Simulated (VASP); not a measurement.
# LaTiO3 (Pm-3m) in VASP: notebook

Runs on LaTiO3. Level: PBEsol. Tasks: single point.

Program: VASP 6.6.1. These are calculated values, not measurements. Logs are shortened: lines on timing, memory, paths and dates and some standing lists are left out, and cuts for length are marked.

### Step 1. The cell of the first run

Symmetry: Pm-3m, No. 221, cubic system. The conventional cell has a = 3.988 Å, b = 3.988 Å, c = 3.988 Å, α = 90.00°, β = 90.00°, γ = 90.00°. Within 3.7 Å of La (site symmetry m-3m) lie 12 O at 2.82 Å and 8 Ti at 3.45 Å. Ti (site symmetry m-3m) has 6 O at 1.99 Å within 2.6 Å. O (site symmetry 4/mmm) has 2 Ti at 1.99 Å within 2.6 Å.

### Step 2. Single point, PBEsol

INCAR reads:

```
PREC = Accurate
ENCUT = 520
EDIFF = 1E-6
ISMEAR = -1
SIGMA = 0.1
LREAL = F
LASPH = T
NELM = 60
ALGO = Normal
ISIF = 2
LWAVE = F
LCHARG = T
GGA = PS
LELF = T
LVHAR = T
NBANDS = 28
```

KPOINTS reads:

```
Automatic mesh
0
Gamma
  6 6 6
```

POSCAR reads:

```
LaTiO3
1.0
    3.9884854277      0.0000000000      0.0000000000
    0.0000000000      3.9884854277      0.0000000000
    0.0000000000      0.0000000000      3.9884854277
La Ti O
1 1 3
Direct
    0.0000000000      0.0000000000      0.0000000000
    0.5000000000      0.5000000000      0.5000000000
    0.5000000000      0.5000000000      0.0000000000
    0.0000000000      0.5000000000      0.5000000000
    0.5000000000      0.0000000000      0.5000000000
```

Potentials or basis: VASP PAW PBE potentials, release 64 (La, Ti_sv, O).

The run is started by

```
> cat potpaw_PBE.64/La/POTCAR potpaw_PBE.64/Ti_sv/POTCAR potpaw_PBE.64/O/POTCAR > POTCAR
> mpirun -np 1 vasp_std > vasp.out
```

OUTCAR:

```text
PREC = Accurate
   ENCUT = 520
   EDIFF = 1E-6
   ISMEAR = -1
   LREAL = F
   LASPH = T
   NELM = 60
   ISIF = 2
   GGA = PS

 ion  position               nearest neighbor table
   1  0.000  0.000  0.000-   3 2.82   4 2.82   5 2.82   4 2.82   5 2.82   3 2.82   4 2.82   4 2.82
                             3 2.82   5 2.82   5 2.82   3 2.82
   2  0.500  0.500  0.500-   3 1.99   4 1.99   5 1.99   3 1.99   5 1.99   4 1.99
   3  0.500  0.500  0.000-   2 1.99   2 1.99   1 2.82   1 2.82   1 2.82   1 2.82
   4  0.000  0.500  0.500-   2 1.99   2 1.99   1 2.82   1 2.82   1 2.82   1 2.82
   5  0.500  0.000  0.500-   2 1.99   2 1.99   1 2.82   1 2.82   1 2.82   1 2.82

  LATTYP: Found a simple cubic cell.
 ALAT       =     3.9884854277

  Lattice vectors:

 A1 = (   3.9884854277,   0.0000000000,   0.0000000000)
 A2 = (   0.0000000000,   3.9884854277,   0.0000000000)
 A3 = (   0.0000000000,   0.0000000000,   3.9884854277)

Analysis of symmetry for initial positions (statically):
=====================================================================
 Subroutine PRICEL returns:
 Original cell was already a primitive cell.

 Routine SETGRP: Setting up the symmetry group for a
 simple cubic supercell.

 Subroutine GETGRP returns: Found 48 space group operations
 (whereof 48 operations were pure point group operations)
 out of a pool of 48 trial point group operations.

The static configuration has the point symmetry O_h .

Analysis of symmetry for dynamics (positions and initial velocities):
=====================================================================
 Subroutine PRICEL returns:
 Original cell was already a primitive cell.

 Routine SETGRP: Setting up the symmetry group for a
 simple cubic supercell.

 Subroutine GETGRP returns: Found 48 space group operations
 (whereof 48 operations were pure point group operations)
 out of a pool of 48 trial point group operations.

The dynamic configuration has the point symmetry O_h .

 Subroutine INISYM returns: Found 48 space group operations
 (whereof 48 operations are pure point group operations),
 and found     1 'primitive' translations

----------------------------------------------------------------------------------------

                                     Primitive cell

  volume of cell :      63.4489

[... 88 lines left out ...]
   NELM   =     60;   NELMIN=  2; NELMDL= -5     # of ELM steps
   EDIFF  = 0.1E-05   stopping-criterion for ELM
   LREAL  =      F    real-space projection
   EDIFFG = 0.1E-04   stopping-criterion for IOM
   NSW    =      0    number of steps for IOM
   IBRION =     -1    ionic relax: 0-MD 1-quasi-New 2-CG
   NFREE  =      0    steps in history (QN), initial steepest desc. (CG)
   ISIF   =      2    stress and relaxation
   ISYM   =      2    0-nonsym 1-usesym 2-fastsym
   POTIM  = 0.5000    time-step for ionic-motion
   TEBEG  =    0.0;   TEEND  =   0.0 temperature during run
   PSTRESS=    0.0 pullay stress
   NELECT =      41.0000    total number of electrons
   NUPDOWN=      -1.0000    fix difference up-down
   EMIN   =  10.00;   EMAX   =-10.00  energy-range for DOS
   EFERMI =   0.00;   METHOD = LEGACY
   ISMEAR =    -1;   SIGMA  =   0.10  broadening in eV -4-tet -1-fermi 0-gaus
   EFERMI_NEDOS =   21; number of points for ismear=-14 and -15
   IALGO  =     38    algorithm
   IMIX   =      4    mixing-type and parameters
     AMIX     =   0.40;   BMIX     =  1.00
     AMIX_MAG =   1.60;   BMIX_MAG =  1.00
  volume/ion in A,a.u.               =      12.69        85.63
  Fermi-wavevector in a.u.,A,eV,Ry     =   1.415342  2.674609 27.255101  2.003193
  Thomas-Fermi vector in A             =   2.536791
   LORBIT       =      0    0 simple, 1 ext, 2 COOP (PROOUT), +10 PAW based schemes
   GGA     = PS    functional components
   LHFCALC =     F    Hartree Fock is set to
   AEXX    =    0.0000 exact exchange contribution
   IVDW    =     0    specifies the selected vdW correction
   LEPSILON=     F    determine dielectric tensor
   LRPA    =     F    only Hartree local field effects (RPA)
 non-spin polarized calculation
  energy-cutoff  :      520.00
  volume of cell :       63.45
 maximum number of plane-waves:      1743
 NGX is ok and might be reduce to    30
   NGX = 15   NGY = 15   NGZ = 15

 number of electron      40.9999976 magnetization

 Free energy of the ion-electron system (eV)
  ---------------------------------------------------
  ext. energy  EPLUGINS =         0.00000000
  ---------------------------------------------------
  free energy    TOTEN  =       -45.65956305 eV

  energy without entropy =      -45.58364892  energy(sigma->0) =      -45.62160598

 E-fermi :   9.9945     XC(G=0): -11.6868

 val. band max:        9.9432686520   @ k =   0.1667   0.1667   0.1667
 cond. band min:      10.0445819532   @ k =   0.1667   0.1667   0.1667
 fundamental gap:      0.1013133012
 Fermi energy:         9.9944773154

 k-point     1 :       0.0000    0.0000    0.0000
  band No.  band energies     occupation
      1     -47.9647      2.00000
      2     -24.3847      2.00000
      3     -24.3847      2.00000
      4     -24.3847      2.00000
      5     -23.9784      2.00000
      6     -10.3612      2.00000
[... 609 lines left out ...]
     27      11.3741      0.00000
     28      11.6104      0.00000

------------------------ aborting loop because EDIFF is reached ----------------------------------------

  FORCE on cell =-STRESS in cart. coord.  units (eV):
  Direction    XX          YY          ZZ          XY          YZ          ZX
  --------------------------------------------------------------------------------------
  -------------------------------------------------------------------------------------
  Total       -4.2351298     -4.2351298     -4.2351298      0.0000000     -0.0000000     -0.0000000
  in kB     -106.9432254   -106.9432254   -106.9432254      0.0000000     -0.0000000     -0.0000000
  external PRESSURE =    -106.9432254 kB  Pullay stress =       0.0000000 kB

 VOLUME and BASIS-vectors are now :
 -----------------------------------------------------------------------------
  energy-cutoff  :      520.00
  volume of cell :       63.45
      direct lattice vectors                 reciprocal lattice vectors
     3.988485428  0.000000000  0.000000000     0.250721738  0.000000000  0.000000000
     0.000000000  3.988485428  0.000000000     0.000000000  0.250721738  0.000000000
     0.000000000  0.000000000  3.988485428     0.000000000  0.000000000  0.250721738

 POSITION                                       TOTAL-FORCE (eV/Angst)
 -----------------------------------------------------------------------------------
      0.00000      0.00000      0.00000         0.000000      0.000000      0.000000
      1.99424      1.99424      1.99424         0.000000      0.000000      0.000000
      1.99424      1.99424      0.00000         0.000000      0.000000      0.000000
      0.00000      1.99424      1.99424         0.000000      0.000000      0.000000
      1.99424      0.00000      1.99424         0.000000      0.000000      0.000000
 -----------------------------------------------------------------------------------
    total drift:                                0.000000      0.000000     -0.000000

  FREE ENERGIE OF THE ION-ELECTRON SYSTEM (eV)
  ---------------------------------------------------
  free  energy   TOTEN  =       -45.6595630451 eV

  energy  without entropy=      -45.5836489222  energy(sigma->0) =      -45.62160598
```

OSZICAR:

```text
N       E                     dE             d eps       ncg     rms          rms(c)
DAV:   1     0.453192133955E+03    0.45319E+03   -0.18488E+04  1288   0.218E+03
DAV:   2     0.572142979001E+02   -0.39598E+03   -0.36957E+03  1196   0.441E+02
DAV:   3    -0.456948140496E+02   -0.10291E+03   -0.98554E+02  1820   0.194E+02
DAV:   4    -0.529989556507E+02   -0.73041E+01   -0.72347E+01  1756   0.582E+01
DAV:   5    -0.534766350024E+02   -0.47768E+00   -0.47173E+00  1988   0.108E+01    0.214E+01
DAV:   6    -0.466198062574E+02    0.68568E+01   -0.83084E+01  1800   0.614E+01    0.100E+01
DAV:   7    -0.456506772949E+02    0.96913E+00   -0.12809E+01  1944   0.287E+01    0.622E+00
DAV:   8    -0.456582230181E+02   -0.75457E-02   -0.11801E+00  1748   0.803E+00    0.213E+00
DAV:   9    -0.456617324171E+02   -0.35094E-02   -0.22915E-01  2012   0.330E+00    0.717E-01
DAV:  10    -0.456591272960E+02    0.26051E-02   -0.71082E-02  1768   0.230E+00    0.377E-01
DAV:  11    -0.456601655144E+02   -0.10382E-02   -0.59680E-03  1968   0.608E-01    0.194E-01
DAV:  12    -0.456594704923E+02    0.69502E-03   -0.36267E-03  1892   0.479E-01    0.545E-02
DAV:  13    -0.456595571955E+02   -0.86703E-04   -0.54416E-04  1800   0.166E-01    0.205E-02
DAV:  14    -0.456595608666E+02   -0.36711E-05   -0.40264E-05  1960   0.403E-02    0.934E-03
DAV:  15    -0.456595628763E+02   -0.20096E-05   -0.30882E-05  1688   0.359E-02    0.601E-03
DAV:  16    -0.456595630451E+02   -0.16880E-06   -0.62155E-06  1920   0.226E-02
   1 F= -.45659563E+02 E0= -.45621606E+02  d E =-.759141E-01
```

stdout:

```text
POSCAR found type information on POSCAR LaTiO
 POSCAR found :  3 types and       5 ions
 scaLAPACK will be used
 -----------------------------------------------------------------------------
|                                                                             |
|                                                                             |
|     You enforced a specific xc type in the INCAR file but a different       |
|     I HOPE YOU KNOW WHAT YOU ARE DOING!                                     |
|                                                                             |
 -----------------------------------------------------------------------------

 LDA part: xc-table for (Slater+PW92), standard interpolation
 POSCAR, INCAR and KPOINTS ok, starting setup
 FFT: planning ... GRIDC
 FFT: planning ... GRID_SOFT
 FFT: planning ... GRID
 WAVECAR not read
 entering main loop
```

Wall time 25 s (1 thread of Intel Xeon 6975P-C (Granite Rapids), shared host); peak memory 0.2 GiB.

What came out:

```
Free energy : -45.6596 eV
Pressure    : -10.7 GPa
```

Caveat: the PAW data sets were made with another functional, which shifts forces and pressure a little; spin-orbit coupling is left out, which moves the levels of the heavy elements; an odd number of electrons without spin polarisation forces a metal; a magnetic or distorted state may lie lower; semilocal functionals often make such compounds metallic where correlation or magnetic order opens a gap, which also shifts bond lengths.

### Step 3. Single point, PBEsol

This run uses another cell than the first one, of 13.01 Å³/atom, 1.025 times its volume.

INCAR reads:

```
SYSTEM = LaTiO3
  PREC = Accurate
  ENCUT = 520
  EDIFF = 1E-6
  ISMEAR = -1
  SIGMA = 0.1
  LREAL = .FALSE.
  LASPH = .TRUE.
  NELM = 60
  ALGO = Normal
  ISIF = 2
  LWAVE = .FALSE.
  LCHARG = .FALSE.
  GGA = PS
  NBANDS = 28
```

KPOINTS reads:

```
Automatic mesh
0
G
  6 6 6
  0 0 0
```

Changes to POSCAR since step 2:

```diff
@@ -2,5 +2,5 @@
 1.0
-    3.9884854277      0.0000000000      0.0000000000
-    0.0000000000      3.9884854277      0.0000000000
-    0.0000000000      0.0000000000      3.9884854277
+    4.0218634266      0.0000000000      0.0000000000
+    0.0000000000      4.0218634266      0.0000000000
+    0.0000000000      0.0000000000      4.0218634266
 La Ti O
```

Potentials or basis: VASP PAW PBE potentials, release 64 (La, Ti_sv, O).

The run is started by

```
> cat potpaw_PBE.64/La/POTCAR potpaw_PBE.64/Ti_sv/POTCAR potpaw_PBE.64/O/POTCAR > POTCAR
> mpirun -np 1 vasp_std > vasp.out
```

It took 26 s on 1 thread of Intel Xeon 6975P-C (Granite Rapids), shared host; peak memory 0.2 GiB.

Results (log left out):

| Item | Value |
| --- | --- |
| Free energy | -45.5360 eV |
| Pressure | -14.2 GPa |

Levels at points of the mesh, in eV from the Fermi level:
```tsv
k point	band 18	band 19	band 20	band 21	band 22	band 23
(0.00, 0.00, 0.00)	-3.54	-3.54	-3.54	-0.70	-0.70	-0.70
(0.50, 0.00, 0.00)	-5.36	-3.97	-3.97	-0.50	0.78	0.89
(0.50, 0.50, 0.00)	-4.69	-4.69	-3.54	0.82	0.82	1.03
(0.50, 0.50, 0.50)	-3.49	-3.49	-3.49	0.86	0.86	0.86
```

Caveat: the PAW data sets were made with another functional, which shifts forces and pressure a little; spin-orbit coupling is left out, which moves the levels of the heavy elements; an odd number of electrons without spin polarisation forces a metal; a magnetic or distorted state may lie lower; semilocal functionals often make such compounds metallic where correlation or magnetic order opens a gap, which also shifts bond lengths.
